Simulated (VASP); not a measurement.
# LiPd in VASP: work function with PBE

Aim: the work function of LiPd with PBE.

All numbers are computed with VASP 6.6.1; they aren't measurements. Logs are shortened: lines on timing, memory, paths and dates and some standing lists are left out, and cuts for length are marked.

### Step 1. The cell of the first run

The cell holds a slab with vacuum, 12 atoms: a = 2.986 Å, b = 4.223 Å, c = 25.557 Å, α = 90.00°, β = 90.00°, γ = 90.00°.

### Step 2. Work function, PBE (the (1 1 0) slab of LiPd, cut from the database cell, not relaxed)

Contents of INCAR:

```
  PREC = Accurate
  ENCUT = 520
  EDIFF = 1E-6
  ISMEAR = 0
  SIGMA = 0.05
  LREAL = False
  LASPH = True
  NELM = 60
  ALGO = Fast
  ISIF = 2
  LWAVE = False
  LCHARG = True
  LDIPOL = True
  IDIPOL = 3
  DIPOL = 0.5 0.5 0.500
  GGA = PE
  LELF = True
  LVHAR = True
  LVACPOTAV = True
```

Contents of KPOINTS:

```
regular mesh
0
Gamma
  9 6 1
```

Contents of POSCAR:

```
LiPd
1.0
    2.9860000000      0.0000000000      0.0000000000
    0.0000000000      4.2228416972      0.0000000000
    0.0000000000      0.0000000000     25.5571042431
Li Pd
6 6
Direct
    0.0000000000      0.5000000000      0.2934604769
    0.0000000000      0.0000000000      0.3760762862
    0.0000000000      0.5000000000      0.4586920954
    0.0000000000      0.0000000000      0.5413079046
    0.0000000000      0.5000000000      0.6239237138
    0.0000000000      0.0000000000      0.7065395231
    0.5000000000      0.0000000000      0.2934604769
    0.5000000000      0.5000000000      0.3760762862
    0.5000000000      0.0000000000      0.4586920954
    0.5000000000      0.5000000000      0.5413079046
    0.5000000000      0.0000000000      0.6239237138
    0.5000000000      0.5000000000      0.7065395231
```

Potentials or basis: VASP PAW PBE potentials, release 64 (Li_sv, Pd).

Command:

```
cat potpaw_PBE.64/Li_sv/POTCAR potpaw_PBE.64/Pd/POTCAR > POTCAR
mpirun -np 1 vasp_std > vasp.out
```

OUTCAR:

```text
PREC = Accurate
   ENCUT = 520
   EDIFF = 1E-6
   ISMEAR = 0
   LREAL = False
   LASPH = True
   NELM = 60
   ISIF = 2
   GGA = PE

 ion  position               nearest neighbor table
   1  0.000  0.500  0.293-   7 2.59   7 2.59   7 2.59   7 2.59   8 2.59   8 2.59
   2  0.000  0.000  0.376-   9 2.59   9 2.59   8 2.59   8 2.59   8 2.59   8 2.59   7 2.59   7 2.59

   3  0.000  0.500  0.459-   8 2.59   8 2.59  10 2.59  10 2.59   9 2.59   9 2.59   9 2.59   9 2.59

   4  0.000  0.000  0.541-  11 2.59  11 2.59   9 2.59   9 2.59  10 2.59  10 2.59  10 2.59  10 2.59

   5  0.000  0.500  0.624-  10 2.59  10 2.59  11 2.59  11 2.59  11 2.59  11 2.59  12 2.59  12 2.59

   6  0.000  0.000  0.707-  12 2.59  12 2.59  12 2.59  12 2.59  11 2.59  11 2.59
   7  0.500  0.000  0.293-   1 2.59   1 2.59   1 2.59   1 2.59   2 2.59   2 2.59   8 2.99   8 2.99

   8  0.500  0.500  0.376-   3 2.59   3 2.59   2 2.59   2 2.59   2 2.59   2 2.59   1 2.59   1 2.59
                             9 2.99   9 2.99   7 2.99   7 2.99
   9  0.500  0.000  0.459-   2 2.59   2 2.59   4 2.59   4 2.59   3 2.59   3 2.59   3 2.59   3 2.59
                             8 2.99   8 2.99  10 2.99  10 2.99
  10  0.500  0.500  0.541-   5 2.59   5 2.59   3 2.59   3 2.59   4 2.59   4 2.59   4 2.59   4 2.59
                            11 2.99  11 2.99   9 2.99   9 2.99
  11  0.500  0.000  0.624-   4 2.59   4 2.59   5 2.59   5 2.59   5 2.59   5 2.59   6 2.59   6 2.59
                            10 2.99  10 2.99  12 2.99  12 2.99
  12  0.500  0.500  0.707-   6 2.59   6 2.59   6 2.59   6 2.59   5 2.59   5 2.59  11 2.99  11 2.99

  LATTYP: Found a simple orthorhombic cell.
 ALAT       =     2.9860000000
 B/A-ratio  =     1.4142135624
 C/A-ratio  =     8.5589766387

  Lattice vectors:

 A1 = (   2.9860000000,   0.0000000000,   0.0000000000)
 A2 = (   0.0000000000,   4.2228416972,   0.0000000000)
 A3 = (   0.0000000000,   0.0000000000,  25.5571042431)

Analysis of symmetry for initial positions (statically):
=====================================================================
 Subroutine PRICEL returns:
 Original cell was already a primitive cell.

 Routine SETGRP: Setting up the symmetry group for a
 simple orthorhombic supercell.

 Subroutine GETGRP returns: Found  8 space group operations
 (whereof  4 operations were pure point group operations)
 out of a pool of  8 trial point group operations.

The static configuration has the point symmetry C_2v.
 The point group associated with its full space group is D_2h.

Analysis of symmetry for dynamics (positions and initial velocities):
=====================================================================
[... 148 lines left out ...]
  Fermi-wavevector in a.u.,A,eV,Ry     =   1.020245  1.927983 14.162290  1.040899
  Thomas-Fermi vector in A             =   2.153803
   LORBIT       =      0    0 simple, 1 ext, 2 COOP (PROOUT), +10 PAW based schemes
   GGA     = PE    functional components
   LHFCALC =     F    Hartree Fock is set to
   AEXX    =    0.0000 exact exchange contribution
   IVDW    =     0    specifies the selected vdW correction
   LEPSILON=     F    determine dielectric tensor
   LRPA    =     F    only Hartree local field effects (RPA)
 non-spin polarized calculation
 RMM-DIIS sequential band-by-band and
 Gauss-broadening in eV      SIGMA  =   0.05
  energy-cutoff  :      520.00
  volume of cell :      322.26
 maximum number of plane-waves:      8731
 NGX is ok and might be reduce to    24
   NGX = 11   NGY = 15   NGZ = 95

 dipolmoment           0.000000      0.000000      0.000000 electrons x Angstroem

 number of electron      77.9999984 magnetization

 dipolmoment           0.000000      0.000000     -0.000000 electrons x Angstroem

 Free energy of the ion-electron system (eV)
  ---------------------------------------------------
  ext. energy  EPLUGINS =         0.00000000
  ---------------------------------------------------
  free energy    TOTEN  =       -46.13125579 eV

  energy without entropy =      -46.12634950  energy(sigma->0) =      -46.12880265

 E-fermi :   0.8830     XC(G=0):  -6.1586

 val. band max:        0.8736008971   @ k =   0.4444   0.1667   0.0000
 cond. band min:       0.9045883730   @ k =   0.3333   0.5000   0.0000
 fundamental gap:      0.0309874758
 Fermi energy:         0.8830067823

 k-point     1 :       0.0000    0.0000    0.0000
  band No.  band energies     occupation
      1     -44.5137      2.00000
      2     -44.5137      2.00000
      3     -43.7471      2.00000
      4     -43.7452      2.00000
      5     -43.7362      2.00000
      6     -43.7285      2.00000
[... 969 lines left out ...]
     45       3.4613      0.00000
     46       3.5410      0.00000

------------------------ aborting loop because EDIFF is reached ----------------------------------------

  FORCE on cell =-STRESS in cart. coord.  units (eV):
  Direction    XX          YY          ZZ          XY          YZ          ZX
  --------------------------------------------------------------------------------------
  -------------------------------------------------------------------------------------
  Total       -1.3669262      0.0730449     -0.4087408      0.0000000      0.0000000      0.0000000
  in kB       -6.7959377      0.3631568     -2.0321340      0.0000000      0.0000000      0.0000000
  external PRESSURE =      -2.8216383 kB  Pullay stress =       0.0000000 kB

 VOLUME and BASIS-vectors are now :
 -----------------------------------------------------------------------------
  energy-cutoff  :      520.00
  volume of cell :      322.26
      direct lattice vectors                 reciprocal lattice vectors
     2.986000000  0.000000000  0.000000000     0.334896182  0.000000000  0.000000000
     0.000000000  4.222841697  0.000000000     0.000000000  0.236807361  0.000000000
     0.000000000  0.000000000 25.557104243     0.000000000  0.000000000  0.039128064

 POSITION                                       TOTAL-FORCE (eV/Angst)
 -----------------------------------------------------------------------------------
      0.00000      2.11142      7.50000         0.000000      0.000000     -0.230231
      0.00000      0.00000      9.61142         0.000000      0.000000     -0.061971
      0.00000      2.11142     11.72284         0.000000      0.000000      0.024898
      0.00000      0.00000     13.83426         0.000000      0.000000     -0.024898
      0.00000      2.11142     15.94568         0.000000      0.000000      0.061971
      0.00000      0.00000     18.05710         0.000000      0.000000      0.230231
      1.49300      0.00000      7.50000         0.000000      0.000000      0.316152
      1.49300      2.11142      9.61142         0.000000      0.000000     -0.056428
      1.49300      0.00000     11.72284         0.000000      0.000000      0.020994
      1.49300      2.11142     13.83426         0.000000      0.000000     -0.020994
      1.49300      0.00000     15.94568         0.000000      0.000000      0.056428
      1.49300      2.11142     18.05710         0.000000      0.000000     -0.316152
 -----------------------------------------------------------------------------------
    total drift:                                0.000000      0.000000      0.000000

  FREE ENERGIE OF THE ION-ELECTRON SYSTEM (eV)
  ---------------------------------------------------
  free  energy   TOTEN  =       -46.1312557896 eV

  energy  without entropy=      -46.1263495022  energy(sigma->0) =      -46.12880265

 vacuum level on the upper side and lower side of the slab         5.118         5.118
```

Run time: 6.6 min. Hardware: 1 thread of Intel Xeon 6975P-C (Granite Rapids), shared host; peak memory 0.5 GiB.

What came out:

- Free energy: -46.1313 eV
- Largest force: 0.316 eV/Å
- Band gap on the k mesh: none (metal or under the smearing width)
- Work function of the upper face: 4.24 eV
- Work function of the lower face: 4.24 eV

Forces in eV/Å, atoms in the order of the input:
```
Li   0.000  0.000 -0.230
Li   0.000  0.000 -0.062
Li   0.000  0.000  0.025
Li   0.000  0.000 -0.025
Li   0.000  0.000  0.062
Li   0.000  0.000  0.230
Pd   0.000  0.000  0.316
Pd   0.000  0.000 -0.056
Pd   0.000  0.000  0.021
Pd   0.000  0.000 -0.021
Pd   0.000  0.000  0.056
Pd   0.000  0.000 -0.316
```

Caveat: the cutoff is under 1.25 times the usual one of these potentials, so pressure, stress and relaxed cells hold a basis-set (Pulay) error.
